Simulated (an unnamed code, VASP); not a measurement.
**Al2O3 (amorphous Al2O3) in two plane-wave programs**

Wanted: the spread between two codes on one cell, functional and k mesh. Of the first pair: The structure shown is the start of the unnamed-code relaxation below; VASP solves that cell, so the two are compared at the walk's first step.

Method: plane waves, with VASP 6.6.1 beside it; revPBE, in the unnamed code.

**1. The starting structure**

The cell holds 155 atoms: 62 Al and 93 O. Its edges and angles: a = 12.399 Å, b = 12.203 Å, c = 12.306 Å, α = 91.0°, β = 90.5°, γ = 89.2°. As first built, before any earlier steps moved the atoms or strained the cell (in the runner's words): 155 atoms (62 Al, 93 O) placed at random at 3 g/cm^3, melted at 5000 K for 10 ps at fixed volume with the Morse and Coulomb pair potential with partial charges (Pedone, Malavasi, Menziani, Cormack and Segre, J. Phys. Chem. B 110, 11780 (2006)). Quenched from 5000 K to 300 K at 20 K/ps and fixed volume, held 5 ps, then minimised at fixed cell.

**2. The unnamed code: relaxation, revPBE**

The unnamed code runs on its default PAW (the set named soft_2) files.

The two programs are compared at the cell with which this relaxation starts, whose forces are those of its first step.

File input.yaml:

```yaml
crystal:
  lattice:
    - [12.39889, 0.08454, -0.05511]
    - [0.08454, 12.20193, -0.10671]
    - [-0.05511, -0.10671, 12.30586]
  atoms:
    - { symbol: Al, position: [0.59463, 0.04543, 0.40154] }
    - { symbol: Al, position: [0.36982, 0.99441, 0.24455] }
    - { symbol: Al, position: [0.98504, 0.89032, 0.69717] }
    - { symbol: Al, position: [0.05079, 0.66628, 0.56601] }
    - { symbol: Al, position: [0.35177, 0.23589, 0.17186] }
    - { symbol: Al, position: [0.28283, 0.59802, 0.30267] }
    - { symbol: Al, position: [0.24738, 0.89686, 0.69384] }
    - { symbol: Al, position: [0.10273, 0.60376, 0.09581] }
    - { symbol: Al, position: [0.56794, 0.29343, 0.16577] }
    - { symbol: Al, position: [0.78072, 0.87542, 0.3528] }
    - { symbol: Al, position: [0.46328, 0.6747, 0.96205] }
    - { symbol: Al, position: [0.00594, 0.93444, 0.33497] }
    - { symbol: Al, position: [0.83692, 0.12029, 0.75258] }
    - { symbol: Al, position: [0.21845, 0.85594, 0.33733] }
    - { symbol: Al, position: [0.8081, 0.48252, 0.84897] }
    - { symbol: Al, position: [0.22372, 0.64285, 0.70738] }
    - { symbol: Al, position: [0.98925, 0.6828, 0.32459] }
    - { symbol: Al, position: [0.22775, 0.10632, 0.38887] }
    - { symbol: Al, position: [0.29041, 0.44849, 0.4889] }
    - { symbol: Al, position: [0.86208, 0.52499, 0.19491] }
    - { symbol: Al, position: [0.92853, 0.05383, 0.10239] }
    - { symbol: Al, position: [0.63639, 0.1732, 0.58762] }
    - { symbol: Al, position: [0.69269, 0.97469, 0.9429] }
    - { symbol: Al, position: [0.4847, 0.58947, 0.71759] }
    - { symbol: Al, position: [0.10282, 0.11727, 0.73695] }
    - { symbol: Al, position: [0.73981, 0.36384, 0.62711] }
    - { symbol: Al, position: [0.58088, 0.82411, 0.52973] }
    - { symbol: Al, position: [0.08067, 0.53399, 0.8798] }
    - { symbol: Al, position: [0.89022, 0.71264, 0.8769] }
    - { symbol: Al, position: [0.40737, 0.48343, 0.11635] }
[... 119 atom lines left out ...]
    - { symbol: O, position: [0.2615, 0.88408, 0.20153] }
    - { symbol: O, position: [0.19535, 0.12429, 0.84961] }
    - { symbol: O, position: [0.28012, 0.34431, 0.91166] }
    - { symbol: O, position: [0.14797, 0.24201, 0.41221] }
    - { symbol: O, position: [0.98369, 0.82378, 0.8331] }
    - { symbol: O, position: [0.28711, 0.85484, 0.55965] }
kpoints:
  mp_grid: { grid: [1, 1, 1] }
hamiltonian:
  xc: revpbe
scf:
  occupations: { method: gaussian, width: 0.05 }
output:
  forces: true
  eigenvalues: true
  stress: true
relax:
  f_tol: 0.05
  max_steps: 70
```

Run with:

```console
$ dft run input.yaml --threads 4 --pin off --max-ram 8192MiB --backend cpu --events-out ev --progress --plain --runs-dir out
```

Numbers of over 12 decimals in the logs are rounded to 6 here.

What it wrote:

```text
Warning: output.stress: scf.convergence.dr2_threshold = 1e-7 eV (the SCF's general default) is looser than the 1.08e-8 eV advised for a printed stress (1e-10 eV for each atom of the cell: 155, of which 108 are counted). What an SCF threshold leaves in a stress goes as its square root, and in the free energy as the threshold itself, and one threshold admits the most on a small cell: [figures from the program's tests c [...]
Engine: dft, x86_64-unknown-linux-gnu
Pseudopotentials: kind: paw
Pseudopotential: Al, paw, valence charge 3, recommended cutoff 420 eV (normal), Al.paw
Pseudopotential: O, paw, valence charge 6, recommended cutoff 420 eV (normal), O.paw
Functional definition: revPBE
  parameter kappa = 1.245
  parameter beta = 0.066725
  exchange = pbe_x(kappa = kappa, mu = beta*pi^2/3)
  correlation = pbe_c(beta = beta)
Crystal: 155 atoms, lattice volume = 1861.493 Å³
Basis set: ecut = 420 eV, 36429 PW (Γ), exchange–correlation on 180×180×180 points (8 copies of the dense FFT grid, shifted against one another)
Bands: 527, of which v1, the nominal top of the filled ones, is band 372 counted from 1 (371 counted from 0)
Symmetry: 1 space group operations
Space group: P1 (ITA 1), of the structure as read, at distance tolerance 1.2e-4 Å
k-points: 1
Non-local potential: Al, projectors of the file, l = 0: 2, l = 1: 2, l = 2: 1
Non-local potential: O, projectors of the file, l = 0: 2, l = 1: 2, l = 2: 1
PAW form: soft (Blöchl's): semilocal exchange-correlation on the pseudo side does not see the compensation charge
PAW frozen core: Al, regenerated for the run's functional, and the local potential with it (the file was generated under x = pbe(κ = 0.804, μ = 0.219515), c = pbe(β = 0.066725))
PAW frozen core: O, regenerated for the run's functional, and the local potential with it (the file was generated under x = pbe(κ = 0.804, μ = 0.219515), c = pbe(β = 0.066725))
PAW one-centre angular grid: Al, 110 points (default); XC on 64 Gauss nodes
PAW one-centre angular grid: O, 110 points (default); XC on 64 Gauss nodes
Initial density: superposition of atomic densities (neutral atoms: chi_scale 0, normalization atom), corrected by the library's trained network
Initial wavefunctions: pseudopotential atomic-orbital guess
Functional: x = revpbe(κ = 1.245, μ = 0.219515), c = pbe(β = 0.066725)
SCF iter   1: F=—  HF=-86554.789197 eV  |F-HF|=—  |Δ(HF+E_count)|=         —  Δρ=4.05e-3  dr2=4.25e-1  ethr=1.77e-3  ⟨swp⟩=6.0  Hψ=2361  notcnv=0  defer=63
preconditioner: auto → Resta (q_TF=auto, 2.342 Å⁻¹)  ε∞=3.4  [insulator: Δε(μ)=3.215 eV  Ē_g=15.200 eV  σ=0.050 eV  W_gap=1.00  n_scr=414 (ndim 8)  ℏωp=23.5 eV  f_vac=0.048  D(μ)=0.00/eV (n_scr^D=0)  ε∞_Penn≈3.4]
SCF iter   2: F=—  HF=-86554.724411 eV  |F-HF|=—  |Δ(HF+E_count)|=   6.48e-2  Δρ=2.08e-3  dr2=6.47e-2  ethr=5.71e-5  ⟨swp⟩=2.0  Hψ=813  notcnv=0  defer=148
SCF iter   3: F=—  HF=-86554.727942 eV  |F-HF|=—  |Δ(HF+E_count)|=   3.53e-3  Δρ=8.40e-4  dr2=2.07e-2  ethr=8.69e-6  ⟨swp⟩=2.0  Hψ=660  notcnv=0  defer=148
SCF iter   4: F=—  HF=-86554.735593 eV  |F-HF|=—  |Δ(HF+E_count)|=   7.65e-3  Δρ=2.72e-4  dr2=1.43e-3  ethr=2.78e-6  ⟨swp⟩=2.0  Hψ=663  notcnv=0  defer=148
SCF iter   5: F=—  HF=-86554.736414 eV  |F-HF|=—  |Δ(HF+E_count)|=   8.20e-4  Δρ=1.80e-4  dr2=5.34e-4  ethr=1.92e-7  ⟨swp⟩=2.0  Hψ=813  notcnv=0  defer=148
SCF iter   6: F=—  HF=-86554.736647 eV  |F-HF|=—  |Δ(HF+E_count)|=   2.33e-4  Δρ=3.34e-5  dr2=2.64e-5  ethr=7.17e-8  ⟨swp⟩=2.0  Hψ=665  notcnv=0  defer=148
SCF iter   7: F=-86554.736697 eV  HF=-86554.736701 eV  |F-HF|=4.07e-6  |Δ(HF+E_count)|=   5.39e-5  Δρ=2.77e-5  dr2=1.15e-5  ethr=3.55e-9  ⟨swp⟩=13.0  Hψ=2793  notcnv=0
SCF 1 converged in 7 iterations: F = -86554.736697 eV  dr2 = 1.15e-5
  greatest PAW one-centre occupation: 0.863 electrons in one spin orbital (limit 2), on the O atom at site 121 (counted from 0), in its partial waves of l = 0
[...]
- { symbol: Al, position: [0.642183, 0.518839, 0.052189] }
    - { symbol: Al, position: [0.046720, 0.245232, 0.520083] }
    - { symbol: Al, position: [0.121458, 0.360354, 0.322865] }
    - { symbol: Al, position: [0.174313, 0.074068, 0.988388] }
    - { symbol: Al, position: [0.632956, 0.790864, 0.804792] }
    - { symbol: Al, position: [0.491630, 0.304349, 0.413991] }
    - { symbol: Al, position: [0.788277, 0.283349, 0.161296] }
    - { symbol: Al, position: [0.707505, 0.252288, 0.912683] }
    - { symbol: Al, position: [0.303532, 0.874380, 0.063149] }
    - { symbol: Al, position: [0.918989, 0.460159, 0.451931] }
    - { symbol: Al, position: [0.287268, 0.246793, 0.598444] }
    - { symbol: Al, position: [0.978523, 0.296739, 0.865927] }
    - { symbol: Al, position: [0.856391, 0.047266, 0.527455] }
    - { symbol: Al, position: [0.849031, 0.864290, 0.105300] }
    - { symbol: O, position: [0.547559, 0.433288, 0.113822] }
    - { symbol: O, position: [0.949525, 0.148450, 0.511716] }
    - { symbol: O, position: [0.193213, 0.917867, 0.970393] }
    - { symbol: O, position: [0.363744, 0.248581, 0.727718] }
    - { symbol: O, position: [0.220084, 0.464207, 0.360538] }
    - { symbol: O, position: [0.463469, 0.296414, 0.271456] }
    - { symbol: O, position: [0.593394, 0.945447, 0.821914] }
    - { symbol: O, position: [0.370286, 0.977987, 0.702101] }
    - { symbol: O, position: [0.119569, 0.321190, 0.182729] }
    - { symbol: O, position: [0.898377, 0.188033, 0.157118] }
    - { symbol: O, position: [0.068009, 0.581878, 0.687572] }
    - { symbol: O, position: [0.475818, 0.205087, 0.093626] }
    - { symbol: O, position: [0.314418, 0.375882, 0.129289] }
    - { symbol: O, position: [0.881820, 0.998569, 0.673349] }
    - { symbol: O, position: [0.398127, 0.540527, 0.980701] }
    - { symbol: O, position: [0.379943, 0.996162, 0.090343] }
    - { symbol: O, position: [0.280657, 0.726112, 0.375927] }
    - { symbol: O, position: [0.443549, 0.455367, 0.767818] }
    - { symbol: O, position: [0.321063, 0.958975, 0.382597] }
    - { symbol: O, position: [0.141052, 0.210372, 0.634763] }
    - { symbol: O, position: [0.929255, 0.567192, 0.878338] }
    - { symbol: O, position: [0.771650, 0.481586, 0.707596] }
    - { symbol: O, position: [0.095391, 0.683447, 0.969514] }
    - { symbol: O, position: [0.722212, 0.829245, 0.160668] }
[...]
- { symbol: O, position: [0.600869, 0.00668788, 0.056884] }
    - { symbol: O, position: [0.300956, 0.134116, 0.264138] }
    - { symbol: O, position: [0.264029, 0.883260, 0.200949] }
    - { symbol: O, position: [0.196062, 0.126292, 0.849663] }
    - { symbol: O, position: [0.281303, 0.343519, 0.912159] }
    - { symbol: O, position: [0.147488, 0.240831, 0.410892] }
    - { symbol: O, position: [0.984629, 0.822083, 0.832672] }
    - { symbol: O, position: [0.290563, 0.854819, 0.562193] }
```

Wall time 59 s (4 threads of AMD EPYC 9R45 (Zen 5), shared host); peak memory 2.9 GiB.

**3. VASP: single point, revPBE, start cell, pair 1**

The same cell, functional, mesh and smearing now go to VASP, with its own data sets.

Lines of VASP's logs that name or quote its potential files are left out.

File INCAR:

```
SYSTEM = Al2O3
PREC = Accurate
ENCUT = 520
EDIFF = 1E-06
NELM = 120
ISMEAR = 0
SIGMA = 0.05
LREAL = Auto
ALGO = Normal
GGA = RE
NBANDS = 480
LORBIT = 11
LWAVE = .FALSE.
LCHARG = .FALSE.
ISIF = 2
LASPH = .TRUE.
GGA_COMPAT = .FALSE.
EFERMI = MIDGAP
```

File POSCAR:

```
Al2O3
1.0
   12.3988900000      0.0845400000     -0.0551100000
    0.0845400000     12.2019300000     -0.1067100000
   -0.0551100000     -0.1067100000     12.3058600000
Al O
62 93
Direct
    0.5946329077      0.0454336544      0.4015419032
    0.3698161399      0.9944108547      0.2445496820
    0.9850360369      0.8903198259      0.6971712147
    0.0507920704      0.6662802198      0.5660065947
    0.3517677009      0.2358889537      0.1718577676
    0.2828336691      0.5980190875      0.3026689382
    0.2473783643      0.8968603031      0.6938431759
    0.1027300063      0.6037601249      0.0958070946
    0.5679402855      0.2934269719      0.1657674296
    0.7807178491      0.8754226338      0.3528027874
    0.4632817664      0.6746960771      0.9620480224
    0.0059411003      0.9344376503      0.3349738463
    0.8369221391      0.1202887200      0.7525811921
    0.2184493294      0.8559407511      0.3373332851
    0.8080960926      0.4825201669      0.8489714577
    0.2237165972      0.6428467945      0.7073806465
    0.9892469516      0.6828023301      0.3245916365
    0.2277495953      0.1063227306      0.3888713978
    0.2904073045      0.4484880445      0.4889022389
    0.8620818984      0.5249922273      0.1949096816
    0.9285260225      0.0538298946      0.1023914832
    0.6363909296      0.1732024611      0.5876187393
    0.6926880683      0.9746865374      0.9428989798
    0.4846975979      0.5894720982      0.7175861136
    0.1028236416      0.1172721878      0.7369481471
    0.7398082154      0.3638420519      0.6271074444
    0.5808764423      0.8241089672      0.5297275256
    0.0806719567      0.5339863224      0.8798025910
    0.8902231690      0.7126425501      0.8768998091
    0.4073705884      0.4834298373      0.1163540777
[... 119 atom lines left out ...]
    0.2614964621      0.8840812834      0.2015260521
    0.1953493378      0.1242875066      0.8496137955
    0.2801165266      0.3443063796      0.9116614487
    0.1479694846      0.2420090447      0.4122084424
    0.9836904411      0.8237827094      0.8331004118
    0.2871122861      0.8548440703      0.5596474500
```

File KPOINTS:

```
Automatic mesh
0
Gamma
1 1 1
0 0 0
```

PAW data sets: Al and O (PBE family, release 64).

Run with:

```console
$ export OMP_NUM_THREADS=3
$ mpirun -np 1 vasp_gam
```

What it wrote:

```text
[banner, memory and clock lines left out]
running    1 mpi-ranks, on    1 nodes
[...]
Offloading initialized ...    1 GPUs detected
[...]
|                                                                             |
|               ----> ADVICE to this user running VASP <----                  |
|                                                                             |
|     You enforced a specific xc type in the INCAR file but a different       |
|     [... a line on the potential file left out ...]
|     I HOPE YOU KNOW WHAT YOU ARE DOING!                                     |
|                                                                             |

 LDA part: xc-table for (Slater+PW92), standard interpolation
 POSCAR, INCAR and KPOINTS ok, starting setup
[...]
entering main loop
       N       E                     dE             d eps       ncg     rms          rms(c)
DAV:   1     0.634987026893E+04    0.63499E+04   -0.42904E+05   976   0.151E+03
DAV:   2    -0.654158022300E+03   -0.70040E+04   -0.67520E+04  1192   0.355E+02
DAV:   3    -0.124262863226E+04   -0.58847E+03   -0.58396E+03  1128   0.108E+02
DAV:   4    -0.125405298590E+04   -0.11424E+02   -0.11374E+02  1128   0.166E+01
[...]
DAV:  17    -0.109366515889E+04    0.12087E-05   -0.62484E-05  1168   0.158E-02    0.148E-02
DAV:  18    -0.109366515748E+04    0.14147E-05   -0.10489E-05  1128   0.636E-03    0.811E-03
DAV:  19    -0.109366515779E+04   -0.31774E-06   -0.47873E-06  1032   0.406E-03
   1 F= -.10936652E+04 E0= -.10936652E+04  d E =0.000000E+00
```

Hardware: 1 × NVIDIA H100 80GB HBM3 (shared with other runs) with 1 MPI rank × 3 threads of AMD EPYC 7R13 (Zen 3), shared host.

Parts of OUTCAR (step 3):

```text
  FREE ENERGIE OF THE ION-ELECTRON SYSTEM (eV)
  ---------------------------------------------------
  free  energy   TOTEN  =     -1093.6651577942 eV

  energy  without entropy=    -1093.6651577942  energy(sigma->0) =    -1093.66515779

[... 1 further part left out ...]
```

The run ends at a pressure of -4.97 GPa, with forces up to 0.31 eV/Å.

**4. Differences**

Known differences besides the potentials themselves: the cutoff is 420 eV in the unnamed code and 520 eV in VASP (PREC = Accurate, projectors in real space); the unnamed code makes its cores anew for this functional, VASP keeps those of its PBE data sets. Total energies have different zeros and are not compared.

Forces on 9 of the 155 atoms, those with the largest forces and the largest differences (eV/Å; atoms numbered as in POSCAR):

```tsv
atom	unnamed code x, y, z	VASP x, y, z
Al14	0.131, -0.031, -0.143	0.142, -0.048, -0.160
O73	0.157, -0.120, -0.200	0.165, -0.126, -0.217
O86	0.158, -0.003, -0.231	0.151, 0.006, -0.232
O99	0.226, -0.150, -0.010	0.247, -0.145, -0.012
O100	-0.139, -0.238, 0.078	-0.154, -0.254, 0.076
O116	-0.096, 0.122, 0.081	-0.104, 0.146, 0.091
O132	0.133, -0.058, 0.219	0.144, -0.075, 0.229
O133	0.191, 0.108, 0.172	0.202, 0.116, 0.174
O147	0.166, -0.169, 0.135	0.171, -0.180, 0.158
```

The forces differ by 8.6 meV/Å r.m.s., which is 9.6 % of the r.m.s. force of 0.089 eV/Å (both taken over all components).

**5. The unnamed code: relaxation, revPBE**

This run makes the geometry at which the two programs are then compared.

The structure compared here is the end of the unnamed-code relaxation.

This is the run of step 2 again, met here at its other cell.

**6. VASP: single point, revPBE, relaxed atoms in a fixed cell, pair 2**

The same cell, functional, mesh and smearing now go to VASP, with its own data sets.

INCAR, as its differences from that of step 3:

```diff
@@ -2,3 +2,3 @@
 PREC = Accurate
-ENCUT = 520
+ENCUT = 600
 EDIFF = 1E-06
```

File POSCAR:

```
Al2O3
1.0
   12.3988900000      0.0845400000     -0.0551100000
    0.0845400000     12.2019300000     -0.1067100000
   -0.0551100000     -0.1067100000     12.3058600000
Al O
62 93
Direct
    0.5933600000      0.0428100000      0.4024100000
    0.3692500000      0.9946000000      0.2450300000
    0.9870500000      0.8908700000      0.6981000000
    0.0517500000      0.6673100000      0.5665400000
    0.3532900000      0.2352200000      0.1724300000
    0.2821700000      0.5971200000      0.3029000000
    0.2489800000      0.8966700000      0.6952300000
    0.1022300000      0.6036700000      0.0967400000
    0.5684500000      0.2953200000      0.1645800000
    0.7799400000      0.8756200000      0.3605100000
    0.4620700000      0.6740700000      0.9632600000
    0.0049300000      0.9358300000      0.3311600000
    0.8390000000      0.1218000000      0.7521600000
    0.2177200000      0.8541900000      0.3343200000
    0.8091000000      0.4821200000      0.8482300000
    0.2231500000      0.6432300000      0.7077700000
    0.9860600000      0.6845700000      0.3260800000
    0.2267900000      0.1053000000      0.3874000000
    0.2925800000      0.4453000000      0.4873400000
    0.8602900000      0.5278800000      0.1957000000
    0.9277300000      0.0557200000      0.0978900000
    0.6372000000      0.1715200000      0.5879000000
    0.6904800000      0.9745300000      0.9434300000
    0.4821600000      0.5888300000      0.7193400000
    0.1042500000      0.1173100000      0.7371000000
    0.7402300000      0.3629800000      0.6266100000
    0.5782800000      0.8222100000      0.5316100000
    0.0811500000      0.5335800000      0.8806500000
    0.8885900000      0.7129000000      0.8756000000
    0.4072800000      0.4829600000      0.1160700000
[... 119 atom lines left out ...]
    0.2640300000      0.8832600000      0.2009500000
    0.1960600000      0.1262900000      0.8496600000
    0.2813000000      0.3435200000      0.9121600000
    0.1474900000      0.2408300000      0.4108900000
    0.9846300000      0.8220800000      0.8326700000
    0.2905600000      0.8548200000      0.5621900000
```

KPOINTS is that of step 3.

What it wrote:

```text
[banner, memory and clock lines left out]
running    1 mpi-ranks, on    1 nodes
[...]
Offloading initialized ...    1 GPUs detected
[...]
[... a notice as in an earlier step ...]

 LDA part: xc-table for (Slater+PW92), standard interpolation
 POSCAR, INCAR and KPOINTS ok, starting setup
[...]
entering main loop
       N       E                     dE             d eps       ncg     rms          rms(c)
DAV:   1     0.686723514438E+04    0.68672E+04   -0.46298E+05   968   0.169E+03
DAV:   2    -0.605971109223E+03   -0.74732E+04   -0.72050E+04  1200   0.374E+02
DAV:   3    -0.124355311210E+04   -0.63758E+03   -0.63284E+03  1120   0.114E+02
DAV:   4    -0.125627347142E+04   -0.12720E+02   -0.12662E+02  1136   0.176E+01
[...]
DAV:  17    -0.109424051997E+04   -0.50793E-06   -0.68305E-05  1160   0.162E-02    0.146E-02
DAV:  18    -0.109424051867E+04    0.12939E-05   -0.96296E-06  1128   0.597E-03    0.837E-03
DAV:  19    -0.109424051885E+04   -0.17616E-06   -0.45608E-06  1024   0.400E-03
   1 F= -.10942405E+04 E0= -.10942405E+04  d E =0.000000E+00
```

From OUTCAR (step 6):

```text
  FREE ENERGIE OF THE ION-ELECTRON SYSTEM (eV)
  ---------------------------------------------------
  free  energy   TOTEN  =     -1094.2405188509 eV

  energy  without entropy=    -1094.2405188509  energy(sigma->0) =    -1094.24051885

[... 1 part as in an earlier step ...]
```

The run ends at a pressure of -3.90 GPa, with forces up to 0.036 eV/Å.

**7. Side by side**

What differs besides the data sets and the points named for the pairs above, as far as they apply: the cutoff is 420 eV in the unnamed code and 600 eV in VASP (PREC = Accurate, projectors in real space). Total energies have different zeros and are not compared.

The two programs side by side:

```tsv
quantity	unnamed code	VASP	difference
pressure (GPa)	-3.25	-3.90	+0.64
gap on the k mesh (eV)	3.186	3.174	+0.012
```

The largest component of a force difference here is 28 meV/Å. A gap on the mesh is an upper bound, since the band edges may lie between its points.

**8. Summary of results**

* r.m.s. force difference (single point, revPBE, start cell, pair 1): 8.6 meV/Å
* difference in gap on the k mesh (single point, revPBE, relaxed atoms in a fixed cell, pair 2): 0.012 eV
* r.m.s. force difference (single point, revPBE, relaxed atoms in a fixed cell, pair 2): 8.7 meV/Å
* difference in pressure (single point, revPBE, relaxed atoms in a fixed cell, pair 2): 0.64 GPa

The r.m.s. force difference is 8.7 meV/Å (single point, revPBE, relaxed atoms in a fixed cell, pair 2), within the 12 meV/Å picked in this series as the mark of a large difference. How closely two codes agree says nothing of how well the functional describes the real material.

[Lines on the potential files, build, host, timing and source positions are cut from VASP's logs without a mark.]

[Logs are printed without paths, hosts, clocks, repeated set-up lines and the standing remarks that a program may print on its own settings, such as how far it seeks lower states.]

[Hosts, paths, dates, database ids (printed as entryN), source tags and the programs' standing remarks are cut or masked in the printed files.]

[VASP runs that did not converge can be left out without a line of their own.]
